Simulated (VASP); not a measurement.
# LuNi (Pnma) in VASP: single point with r2SCAN

Aim: the single point of LuNi with r2SCAN.

Everything below comes from runs of VASP 6.6.1. Logs are shortened: lines on timing, memory, paths and dates and some standing lists are left out, and cuts for length are marked.

## Step 1: The cell of the first run

The structure is orthorhombic, space group Pnma (No. 62). Conventional cell: a = 6.918 Å, b = 4.008 Å, c = 5.315 Å, α = 90.00°, β = 90.00°, γ = 90.00°. Lu (site symmetry m) has 7 Ni at 2.80 to 2.87 Å and 8 Lu at 3.47 to 3.68 Å within 3.7 Å. Within 3.2 Å of Ni (site symmetry m) lie 2 Ni at 2.45 Å and 7 Lu at 2.80 to 2.87 Å.

## Step 2: Single point, r2SCAN

Contents of POSCAR:

```
LuNi
1.0
    6.9182985158      0.0000000000      0.0000000000
    0.0000000000      4.0078849031      0.0000000000
    0.0000000000      0.0000000000      5.3148229405
Lu Ni
4 4
Direct
    0.1795540671      0.7500000000      0.8687401636
    0.6795540671      0.7500000000      0.6312598364
    0.8204459329      0.2500000000      0.1312598364
    0.3204459329      0.2500000000      0.3687401636
    0.0358504765      0.7500000000      0.3752846028
    0.5358504765      0.7500000000      0.1247153972
    0.9641495235      0.2500000000      0.6247153972
    0.4641495235      0.2500000000      0.8752846028
```

Contents of INCAR.step1:

```
PREC     = Accurate       # precision mode
ENCUT    = 520            # plane-wave cutoff, eV
ISMEAR   = 0              # smearing method
SIGMA    = 0.1            # smearing width, eV
LREAL    = False          # projectors in reciprocal space
LASPH    = True           # aspherical terms in the spheres
NELM     = 80             # most SCF steps
NBANDS   = 80             # bands
GGA      = PE             # functional
ALGO     = Normal         # electronic algorithm
EDIFF    = 1E-4           # SCF threshold, eV
LWAVE    = True           # write WAVECAR
LCHARG   = False          # write CHGCAR
KPAR     = 4
```

Contents of INCAR.step2:

```
PREC     = Accurate       # precision mode
ENCUT    = 520            # plane-wave cutoff, eV
EDIFF    = 1E-6           # SCF threshold, eV
ISMEAR   = 0              # smearing method
SIGMA    = 0.1            # smearing width, eV
LREAL    = False          # projectors in reciprocal space
LASPH    = True           # aspherical terms in the spheres
NELM     = 80             # most SCF steps
ALGO     = Normal         # electronic algorithm
ISIF     = 2              # what is computed and relaxed
LWAVE    = False          # write WAVECAR
LCHARG   = False          # write CHGCAR
METAGGA  = R2SCAN         # meta-GGA
LMIXTAU  = True         
NBANDS   = 80             # bands
ISTART   = 1            
KPAR     = 4
```

Contents of KPOINTS:

```
Automatic mesh
0
Gamma
  6 8 6
```

Potentials or basis: VASP PAW PBE potentials, release 64 (Lu, Ni).

Run with:

```console
cat potpaw_PBE.64/Lu/POTCAR potpaw_PBE.64/Ni/POTCAR > POTCAR
cp INCAR.step1 INCAR
mpirun -np 4 vasp_std > vasp.out
cp INCAR.step2 INCAR
mpirun -np 4 vasp_std > vasp.out
```

OUTCAR:

```text
PREC = Accurate
   ENCUT = 520
   EDIFF = 1E-6
   ISMEAR = 0
   LREAL = False
   LASPH = True
   NELM = 80
   ISIF = 2
   METAGGA = R2SCAN
   ISTART = 1

 ion  position               nearest neighbor table
   1  0.180  0.750  0.869-   5 2.80   8 2.81   8 2.81   7 2.81   7 2.81   6 2.82   5 2.87   4 3.47
                             4 3.47   4 3.47   4 3.47   3 3.48   3 3.48   2 3.68   2 3.68
   2  0.680  0.750  0.631-   6 2.80   7 2.81   7 2.81   8 2.81   8 2.81   5 2.82   6 2.87   3 3.47
                             3 3.47   3 3.47   3 3.47   4 3.48   4 3.48   1 3.68   1 3.68
   3  0.820  0.250  0.131-   7 2.80   6 2.81   6 2.81   5 2.81   5 2.81   8 2.82   7 2.87   2 3.47
                             2 3.47   2 3.47   2 3.47   1 3.48   1 3.48   4 3.68   4 3.68
   4  0.320  0.250  0.369-   8 2.80   5 2.81   5 2.81   6 2.81   6 2.81   7 2.82   8 2.87   1 3.47
                             1 3.47   1 3.47   1 3.47   2 3.48   2 3.48   3 3.68   3 3.68
   5  0.036  0.750  0.375-   7 2.45   7 2.45   1 2.80   4 2.81   4 2.81   3 2.81   3 2.81   2 2.82
                             1 2.87
   6  0.536  0.750  0.125-   8 2.45   8 2.45   2 2.80   3 2.81   3 2.81   4 2.81   4 2.81   1 2.82
                             2 2.87
   7  0.964  0.250  0.625-   5 2.45   5 2.45   3 2.80   2 2.81   2 2.81   1 2.81   1 2.81   4 2.82
                             3 2.87
   8  0.464  0.250  0.875-   6 2.45   6 2.45   4 2.80   1 2.81   1 2.81   2 2.81   2 2.81   3 2.82
                             4 2.87

  LATTYP: Found a simple orthorhombic cell.
 ALAT       =     4.0078849031
 B/A-ratio  =     1.3260917090
 C/A-ratio  =     1.7261719543

  Lattice vectors:

 A1 = (   0.0000000000,   4.0078849031,   0.0000000000)
 A2 = (   0.0000000000,   0.0000000000,   5.3148229405)
 A3 = (   6.9182985158,   0.0000000000,   0.0000000000)

Analysis of symmetry for initial positions (statically):
=====================================================================
 Subroutine PRICEL returns:
 Original cell was already a primitive cell.

 Routine SETGRP: Setting up the symmetry group for a
 simple orthorhombic supercell.

 Subroutine GETGRP returns: Found  8 space group operations
 (whereof  2 operations were pure point group operations)
 out of a pool of  8 trial point group operations.

The static configuration has the point symmetry S_2 .
 The point group associated with its full space group is D_2h.

Analysis of symmetry for dynamics (positions and initial velocities):
=====================================================================
 Subroutine PRICEL returns:
 Original cell was already a primitive cell.

 Routine SETGRP: Setting up the symmetry group for a
 simple orthorhombic supercell.

 Subroutine GETGRP returns: Found  8 space group operations
 (whereof  2 operations were pure point group operations)
 out of a pool of  8 trial point group operations.

The dynamic configuration has the point symmetry S_2 .
 The point group associated with its full space group is D_2h.

 Subroutine INISYM returns: Found  8 space group operations
 (whereof  2 operations are pure point group operations),
 and found     1 'primitive' translations

----------------------------------------------------------------------------------------

                                     Primitive cell

  volume of cell :     147.3681

  direct lattice vectors                    reciprocal lattice vectors
     6.918298516  0.000000000  0.000000000     0.144544211  0.000000000  0.000000000
     0.000000000  4.007884903  0.000000000     0.000000000  0.249508163  0.000000000
     0.000000000  0.000000000  5.314822941     0.000000000  0.000000000  0.188153022

  length of vectors
     6.918298516  4.007884903  5.314822941     0.144544211  0.249508163  0.188153022

  position of ions in fractional coordinates (direct lattice)
     0.179554067  0.750000000  0.868740164
     0.679554067  0.750000000  0.631259836
     0.820445933  0.250000000  0.131259836
     0.320445933  0.250000000  0.368740164
     0.035850477  0.750000000  0.375284603
     0.535850477  0.750000000  0.124715397
     0.964149523  0.250000000  0.624715397
     0.464149523  0.250000000  0.875284603

  ion indices of the primitive-cell ions
   primitive index   ion index
                 1           1
                 2           2
                 3           3
                 4           4
                 5           5
                 6           6
                 7           7
                 8           8

----------------------------------------------------------------------------------------

 KPOINTS: Automatic mesh

Automatic generation of k-mesh.
 Grid dimensions read from file:
 generate k-points for:    6    8    6

 Generating k-lattice:

  Cartesian coordinates                     Fractional coordinates (reciprocal lattice)
     0.024090702  0.000000000  0.000000000     0.166666667  0.000000000  0.000000000
     0.000000000  0.031188520  0.000000000     0.000000000  0.125000000  0.000000000
     0.000000000  0.000000000  0.031358837     0.000000000  0.000000000  0.166666667

  Length of vectors
     0.024090702  0.031188520  0.031358837

  Shift w.r.t. Gamma in fractional coordinates (k-lattice)
     0.000000000  0.000000000  0.000000000

 Subroutine IBZKPT returns following result:
 ===========================================

 Found     80 irreducible k-points:

 Following reciprocal coordinates:
            Coordinates               Weight
  0.000000  0.000000  0.000000      1.000000
  0.166667  0.000000  0.000000      2.000000
  0.333333  0.000000  0.000000      2.000000
  0.500000  0.000000  0.000000      1.000000
  0.000000  0.125000  0.000000      2.000000
  0.166667  0.125000  0.000000      4.000000
[... 16 lines left out ...]
  0.333333  0.000000  0.166667      4.000000
  0.500000  0.000000  0.166667      2.000000
 [... further k-points ...]
   k-points           NKPTS =     80   k-points in BZ     NKDIM =     80   number of bands    NBANDS=     80
   number of dos      NEDOS =    301   number of ions     NIONS =      8
   total plane-waves  NPLWV =  64800
   dimension x,y,z NGX =    54 NGY =   30 NGZ =   40
   dimension x,y,z NGXF=   108 NGYF=   60 NGZF=   80
   ions per type =               4   4
   NGX,Y,Z   is equivalent  to a cutoff of  12.98, 12.44, 12.51 a.u.
   NGXF,Y,Z  is equivalent  to a cutoff of  25.95, 24.89, 25.02 a.u.
 SYSTEM =  unknown system
   PREC   = accura    normal or accurate (medium, high low for compatibility)
   ISTART =      1    job   : 0-new  1-cont  2-samecut
   ICHARG =      0    charge: 1-file 2-atom 10-const
   ISPIN  =      1    spin polarized calculation?
   LNONCOLLINEAR =      F non collinear calculations
   LSORBIT =      F    spin-orbit coupling
   LASPH  =      T    aspherical Exc in radial PAW
   ENCUT  =  520.0 eV  38.22 Ry    6.18 a.u.  12.86  7.45  9.88*2*pi/ulx,y,z
   NELM   =     80;   NELMIN=  2; NELMDL=  0     # of ELM steps
   EDIFF  = 0.1E-05   stopping-criterion for ELM
   LREAL  =      F    real-space projection
   EDIFFG = 0.1E-04   stopping-criterion for IOM
   NSW    =      0    number of steps for IOM
   IBRION =     -1    ionic relax: 0-MD 1-quasi-New 2-CG
   NFREE  =      0    steps in history (QN), initial steepest desc. (CG)
   ISIF   =      2    stress and relaxation
   ISYM   =      2    0-nonsym 1-usesym 2-fastsym
   POTIM  = 0.5000    time-step for ionic-motion
   TEBEG  =    0.0;   TEEND  =   0.0 temperature during run
   PSTRESS=    0.0 pullay stress
   NELECT =     140.0000    total number of electrons
   NUPDOWN=      -1.0000    fix difference up-down
   EMIN   =  10.00;   EMAX   =-10.00  energy-range for DOS
   EFERMI =   0.00;   METHOD = LEGACY
   ISMEAR =     0;   SIGMA  =   0.10  broadening in eV -4-tet -1-fermi 0-gaus
   EFERMI_NEDOS =   21; number of points for ismear=-14 and -15
   IALGO  =     38    algorithm
   IMIX   =      4    mixing-type and parameters
     AMIX     =   0.40;   BMIX     =  1.00
     AMIX_MAG =   1.60;   BMIX_MAG =  1.00
  volume/ion in A,a.u.               =      18.42       124.31
  Fermi-wavevector in a.u.,A,eV,Ry     =   1.609347  3.041225 35.239065  2.589998
  Thomas-Fermi vector in A             =   2.705072
   LORBIT       =      0    0 simple, 1 ext, 2 COOP (PROOUT), +10 PAW based schemes
   METAGGA = R2SCAN    functional components
   LHFCALC =     F    Hartree Fock is set to
   AEXX    =    0.0000 exact exchange contribution
   IVDW    =     0    specifies the selected vdW correction
   LEPSILON=     F    determine dielectric tensor
   LRPA    =     F    only Hartree local field effects (RPA)
 non-spin polarized calculation
 Gauss-broadening in eV      SIGMA  =   0.10
  energy-cutoff  :      520.00
  volume of cell :      147.37
 maximum number of plane-waves:      3998
 NGX is ok and might be reduce to    54
   NGX = 25   NGY = 15   NGZ = 19

 number of electron     139.9999974 magnetization

 Free energy of the ion-electron system (eV)
  ---------------------------------------------------
  ext. energy  EPLUGINS =         0.00000000
  ---------------------------------------------------
  free energy    TOTEN  =      -203.77178342 eV

  energy without entropy =     -203.75129882  energy(sigma->0) =     -203.76154112

 E-fermi :   4.5858     XC(G=0): -12.8268

 val. band max:        4.5836875851   @ k =   0.1667   0.0000   0.0000
 cond. band min:       4.5859964476   @ k =   0.1667   0.3750   0.1667
 fundamental gap:      0.0023088625
 Fermi energy:         4.5857966414

 k-point     1 :       0.0000    0.0000    0.0000
  band No.  band energies     occupation
      1     -53.0430      2.00000
      2     -53.0287      2.00000
      3     -53.0182      2.00000
      4     -53.0132      2.00000
      5     -23.2642      2.00000
      6     -23.2166      2.00000
[... 72 lines left out ...]
     79       7.5782      0.00000
     80       8.1187      0.00000

 k-point     2 :       0.1667    0.0000    0.0000
  band No.  band energies     occupation
      1     -53.0422      2.00000
      2     -53.0301      2.00000
      3     -53.0174      2.00000
      4     -53.0134      2.00000
      5     -23.2629      2.00000
      6     -23.2231      2.00000
[... 72 lines left out ...]
     79       7.7322      0.00000
     80       7.8025      0.00000
[... 1741 lines left out ...]
     79       7.6755      0.00000
     80       8.1802      0.00000

 k-point    24 :       0.5000    0.0000    0.1667
  band No.  band energies     occupation
      1     -53.0357      2.00000
      2     -53.0357      2.00000
      3     -53.0159      2.00000
      4     -53.0159      2.00000
      5     -23.2387      2.00000
      6     -23.2387      2.00000
[... 72 lines left out ...]
     79       7.9045      0.00000
     80       7.9045      0.00000

 [... further k-points ...]
[... 5 lines left out ...]
  --------------------------------------------------------------------------------------
  -------------------------------------------------------------------------------------
  Total        0.3931752      0.3858967      0.5804030      0.0000000     -0.0000000      0.0000000
  in kB        4.2745790      4.1954478      6.3101099      0.0000000     -0.0000000      0.0000000
  external PRESSURE =       4.9267122 kB  Pullay stress =       0.0000000 kB

 VOLUME and BASIS-vectors are now :
 -----------------------------------------------------------------------------
  energy-cutoff  :      520.00
  volume of cell :      147.37
      direct lattice vectors                 reciprocal lattice vectors
     6.918298516  0.000000000  0.000000000     0.144544211  0.000000000  0.000000000
     0.000000000  4.007884903  0.000000000     0.000000000  0.249508163  0.000000000
     0.000000000  0.000000000  5.314822941     0.000000000  0.000000000  0.188153022

 POSITION                                       TOTAL-FORCE (eV/Angst)
 -----------------------------------------------------------------------------------
      1.24221      3.00591      4.61720         0.014632     -0.000000     -0.002943
      4.70136      3.00591      3.35503         0.014632     -0.000000      0.002943
      5.67609      1.00197      0.69762        -0.014632      0.000000      0.002943
      2.21694      1.00197      1.95979        -0.014632      0.000000     -0.002943
      0.24802      3.00591      1.99457         0.013990     -0.000000     -0.027002
      3.70717      3.00591      0.66284         0.013990      0.000000      0.027002
      6.67027      1.00197      3.32025        -0.013990      0.000000      0.027002
      3.21112      1.00197      4.65198        -0.013990      0.000000     -0.027002
 -----------------------------------------------------------------------------------
    total drift:                                0.000000      0.000000     -0.000000

  FREE ENERGIE OF THE ION-ELECTRON SYSTEM (eV)
  ---------------------------------------------------
  free  energy   TOTEN  =      -203.7717834201 eV

  energy  without entropy=     -203.7512988193  energy(sigma->0) =     -203.76154112
```

It took 61 min on 4 MPI ranks of AMD EPYC, shared host; peak memory 0.76 GiB.

Results:

```yaml
Free_energy: -203.7718 eV
Pressure: 0.5 GPa
Largest_force: 0.030 eV/Å
Band_gap_on_the_k_mesh: zero (bands 70 and 71 overlap by 1.04 eV)
```

Forces on the atoms (eV/Å):
```
Lu   0.015  0.000 -0.003
Lu   0.015  0.000  0.003
Lu  -0.015  0.000  0.003
Lu  -0.015  0.000 -0.003
Ni   0.014  0.000 -0.027
Ni   0.014  0.000  0.027
Ni  -0.014  0.000  0.027
Ni  -0.014  0.000 -0.027
```

Stress tensor (GPa, compression positive):
```
0.43 0.00 0.00
0.00 0.42 0.00
0.00 0.00 0.63
```

Levels at points of the mesh, in eV from the Fermi level:
| k point | band 66 | band 67 | band 68 | band 69 | band 70 | band 71 | band 72 | band 73 | band 74 | band 75 |
| --- | --- | --- | --- | --- | --- | --- | --- | --- | --- | --- |
| (0.00, 0.00, 0.00) | -1.28 | -1.28 | -1.18 | -0.45 | -0.44 | 0.17 | 0.29 | 1.30 | 1.44 | 2.15 |
| (0.50, 0.00, 0.00) | -1.29 | -1.13 | -1.13 | 0.09 | 0.09 | 0.85 | 0.85 | 1.40 | 1.40 | 1.58 |
| (0.00, 0.50, 0.00) | -1.19 | -1.12 | -1.12 | -0.05 | -0.05 | 0.42 | 0.42 | 0.64 | 0.64 | 1.11 |
| (0.50, 0.50, 0.00) | -1.17 | -1.17 | -1.17 | 0.40 | 0.40 | 0.40 | 0.40 | 1.02 | 1.02 | 1.02 |
| (0.00, 0.00, 0.50) | -1.32 | -1.11 | -1.11 | -0.69 | -0.69 | 0.70 | 0.70 | 1.22 | 1.22 | 2.02 |
| (0.50, 0.00, 0.50) | -1.37 | -1.35 | -1.35 | 0.55 | 0.55 | 0.87 | 0.87 | 1.09 | 1.09 | 1.61 |
| (0.00, 0.50, 0.50) | -1.27 | -0.96 | -0.96 | -0.73 | -0.73 | 0.08 | 0.08 | 0.52 | 0.52 | 1.11 |
| (0.50, 0.50, 0.50) | -1.34 | -1.34 | -1.34 | -0.48 | -0.48 | -0.48 | -0.48 | 1.55 | 1.55 | 1.55 |

Caveat: the PAW data sets were made with another functional, which shifts forces and pressure a little; spin-orbit coupling is left out, which moves the levels of the heavy elements.
